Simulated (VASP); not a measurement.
## Ba2ZrS4: zone-centre modes, functional by functional

How much do the zone-centre frequencies of Ba2ZrS4 depend on the functional? The starting structure is a computed structure from the Materials Project.

Calculated with VASP 6.6.1; Kohn-Sham DFT with plane waves and PAW; LDA and PBEsol.

## (1) Starting point

Symmetry: I4/mmm, No. 139, tetragonal system. Conventional cell: a = 4.989 Å, b = 4.989 Å, c = 15.881 Å, α = 90.00°, β = 90.00°, γ = 90.00°. Ba has 9 S at 3.10 to 3.54 Å nearest. Nearest to Zr lie 6 S at 2.49 to 2.58 Å. Nearest to S lie 1 Zr at 2.58 Å and 5 Ba at 3.10 to 3.54 Å. Nearest to S lie 2 Zr at 2.49 Å and 4 Ba at 3.36 Å. Farther neighbours and most contacts between anions are not listed.

Structure file:

```xyz
7
Lattice="-2.4946 2.4946 7.9404 2.4946 -2.4946 7.9404 2.4946 2.4946 -7.9404" Properties=species:S:1:pos:R:3 pbc="T T T"
Ba    0.0000    0.0000    5.6879
Ba    0.0000    0.0000   10.1929
Zr    0.0000    0.0000    0.0000
S     0.0000    0.0000    2.5832
S     0.0000    0.0000   13.2976
S     2.4946    0.0000    0.0000
S     0.0000    2.4946    0.0000
```

## (2) Modes with LDA

LDA, the lowest rung, knows the local density alone. The cell comes from a relaxation at this level, not shown (185.71 Å³).

Input file INCAR:

```
SYSTEM = Ba2ZrS4
PREC = Accurate
ENCUT = 450
EDIFF = 1E-08
NELM = 100
ISMEAR = 0
SIGMA = 0.03
LREAL = .FALSE.
ALGO = Normal
GGA = CA
NBANDS = 35
LASPH = .TRUE.
LORBIT = 11
LWAVE = .FALSE.
LCHARG = .FALSE.
KPAR = 8
IBRION = 6
NFREE = 2
POTIM = 0.015
NSW = 1
ISIF = 2
```

Input file POSCAR:

```
Ba2ZrS4
1.0
   -2.4457597488      2.4457597488      7.7616255822
    2.4457597488     -2.4457597488      7.7616255822
    2.4457597488      2.4457597488     -7.7616255822
Ba Zr S
2 1 4
Direct
    0.3589222998      0.3589222998      0.0000000000
    0.6410777002      0.6410777002      0.0000000000
    0.0000000000      0.0000000000      0.0000000000
    0.1639835000      0.1639835000      0.0000000000
    0.8360165000      0.8360165000      0.0000000000
    0.0000000000      0.5000000000      0.5000000000
    0.5000000000      0.0000000000      0.5000000000
```

Input file KPOINTS:

```
Automatic mesh
0
Gamma
6 6 6
0 0 0
```

PAW data sets: Ba_sv, Zr_sv and S (LDA family, release 64).

The run is started by

```console
> mpirun -np 8 vasp_std
```

What it wrote:

```text
[banner, memory and clock lines left out]
running    8 mpi-ranks, on    1 nodes
 distrk:  each k-point on    1 cores,    8 groups
 distr:  one band on    1 cores,    1 groups

 POSCAR found type information on POSCAR BaZrS
 POSCAR found :  3 types and       7 ions
|                                                                             |
|           W    W    AA    RRRRR   N    N  II  N    N   GGGG   !!!           |
|           W    W   A  A   R    R  NN   N  II  NN   N  G    G  !!!           |
|           W    W  A    A  R    R  N N  N  II  N N  N  G       !!!           |
|           W WW W  AAAAAA  RRRRR   N  N N  II  N  N N  G  GGG   !            |
|           WW  WW  A    A  R   R   N   NN  II  N   NN  G    G                |
|           W    W  A    A  R    R  N    N  II  N    N   GGGG   !!!           |
|                                                                             |
|     For optimal performance we recommend to set                             |
|       NCORE = 2 up to number-of-cores-per-socket                            |
|     NCORE specifies how many cores store one orbital (NPAR=cpu/NCORE).      |
|     This setting can greatly improve the performance of VASP for DFT.       |
|     The default, NCORE=1 might be grossly inefficient on modern             |
|     multi-core architectures or massively parallel machines. Do your        |
|     Unfortunately you need to use the default for GW and RPA                |
|     calculations (for HF NCORE is supported but not extensively tested      |
|     yet).                                                                   |
|                                                                             |

 LDA part: xc-table for (Slater(with rela. corr.)+CA(PZ))
 , standard interpolation
 POSCAR, INCAR and KPOINTS ok, starting setup
 FFT: planning ... GRIDC
 FFT: planning ... GRID_SOFT
 FFT: planning ... GRID
 WAVECAR not read
 entering main loop
       N       E                     dE             d eps       ncg     rms          rms(c)
DAV:   1     0.379451387049E+03    0.37945E+03   -0.23990E+04  2100   0.128E+03
DAV:   2    -0.175280400979E+02   -0.39698E+03   -0.38846E+03  2898   0.284E+02
DAV:   3    -0.481783840940E+02   -0.30650E+02   -0.30541E+02  3021   0.769E+01
DAV:   4    -0.492087754978E+02   -0.10304E+01   -0.10293E+01  3149   0.134E+01
DAV:   5    -0.492342699175E+02   -0.25494E-01   -0.25491E-01  2906   0.187E+00    0.204E+01
DAV:   6    -0.463578143045E+02    0.28765E+01   -0.92184E+00  2458   0.122E+01    0.103E+01
DAV:   7    -0.463005019046E+02    0.57312E-01   -0.12683E+00  3129   0.414E+00    0.464E+00
DAV:   8    -0.462838744182E+02    0.16627E-01   -0.10106E-01  2714   0.161E+00    0.108E+00
DAV:   9    -0.462828966334E+02    0.97778E-03   -0.14586E-02  2960   0.605E-01    0.323E-01
DAV:  10    -0.462829454373E+02   -0.48804E-04   -0.16690E-03  2733   0.211E-01    0.112E-01
DAV:  11    -0.462829957293E+02   -0.50292E-04   -0.16769E-04  3072   0.719E-02    0.355E-02
DAV:  12    -0.462830113472E+02   -0.15618E-04   -0.32262E-05  2714   0.245E-02    0.148E-02
DAV:  13    -0.462830162515E+02   -0.49042E-05   -0.13944E-05  2656   0.171E-02    0.828E-03
DAV:  14    -0.462830155563E+02    0.69520E-06   -0.29831E-06  2504   0.888E-03    0.198E-03
DAV:  15    -0.462830156139E+02   -0.57640E-07   -0.33733E-07  2730   0.250E-03    0.101E-03
DAV:  16    -0.462830156148E+02   -0.85311E-09   -0.66768E-08  2464   0.119E-03
   1 F= -.46283016E+02 E0= -.46283016E+02  d E =-.157631E-12
[... from here on, the cycles between the ionic steps are left out ...]
   2 F= -.46282833E+02 E0= -.46282833E+02  d E =-.150134E-12
   3 F= -.46282833E+02 E0= -.46282833E+02  d E =-.164767E-12
   4 F= -.46282385E+02 E0= -.46282385E+02  d E =-.206279E-13
   5 F= -.46282375E+02 E0= -.46282375E+02  d E =-.379825E-11
   6 F= -.46282329E+02 E0= -.46282329E+02  d E =-.696519E-12
   7 F= -.46282329E+02 E0= -.46282329E+02  d E =-.284820E-11
   8 F= -.46282179E+02 E0= -.46282179E+02  d E =-.276822E-11
   9 F= -.46282179E+02 E0= -.46282179E+02  d E =-.284632E-11
  10 F= -.46282885E+02 E0= -.46282885E+02  d E =-.290168E-11
  11 F= -.46282885E+02 E0= -.46282885E+02  d E =-.286416E-11
  12 F= -.46281924E+02 E0= -.46281924E+02  d E =-.938038E-22
  13 F= -.46281923E+02 E0= -.46281923E+02  d E =-.237346E-12
  14 F= -.46281364E+02 E0= -.46281364E+02  d E =-.196372E-11
  15 F= -.46281364E+02 E0= -.46281364E+02  d E =-.198603E-11
  16 F= -.46282845E+02 E0= -.46282845E+02  d E =-.125857E-11
  17 F= -.46282845E+02 E0= -.46282845E+02  d E =-.126298E-11
  18 F= -.46282693E+02 E0= -.46282693E+02  d E =-.284270E-11
 Finite differences progress:
  Degree of freedom:   9/  9
  Displacement:        1/  2
  Total:              17/ 18
 bond charge predicted
       N       E                     dE             d eps       ncg     rms          rms(c)
DAV:   1    -0.462802712307E+02    0.24217E-02   -0.82635E-01  3339   0.264E+00    0.376E-01
DAV:   2    -0.462829225719E+02   -0.26513E-02   -0.31117E-02  3933   0.641E-01    0.177E-01
DAV:   3    -0.462827846547E+02    0.13792E-03   -0.62721E-04  4197   0.105E-01    0.127E-01
DAV:   4    -0.462826915233E+02    0.93131E-04   -0.36757E-04  4264   0.817E-02    0.584E-02
DAV:   5    -0.462826940775E+02   -0.25542E-05   -0.53238E-05  4106   0.296E-02    0.948E-03
DAV:   6    -0.462826932157E+02    0.86182E-06   -0.55659E-06  4864   0.110E-02    0.390E-03
DAV:   7    -0.462826929488E+02    0.26688E-06   -0.23222E-06  3716   0.607E-03    0.401E-03
DAV:   8    -0.462826929519E+02   -0.31455E-08   -0.28077E-07  4032   0.185E-03    0.332E-03
DAV:   9    -0.462826929305E+02    0.21479E-07   -0.15391E-07  3420   0.139E-03    0.141E-03
DAV:  10    -0.462826929293E+02    0.12128E-08   -0.18050E-08  2838   0.621E-04
  19 F= -.46282693E+02 E0= -.46282693E+02  d E =-.283649E-11
 Finite differences progress:
  Degree of freedom:   9/  9
  Displacement:        2/  2
  Total:              18/ 18
```

Run time: 18 min. Hardware: 8 MPI ranks of Intel Xeon Platinum 8259CL at 2.50GHz (Skylake/Cascade Lake), shared host; peak memory 6.9 GiB; 2.4 h of CPU time.

The logs omit lines about the potential files and the build; timing stands in the text.

(Part 1 of 3 ends here.)

[Lines on the potential files, build, host, timing and source positions are cut from VASP's logs without a mark.]

[Logs are printed without paths, hosts, clocks, repeated set-up lines and the standing remarks that a program may print on its own settings, such as how far it seeks lower states.]

[Hosts, paths, dates, database ids (printed as entryN), source tags and the programs' standing remarks are cut or masked in the printed files.]
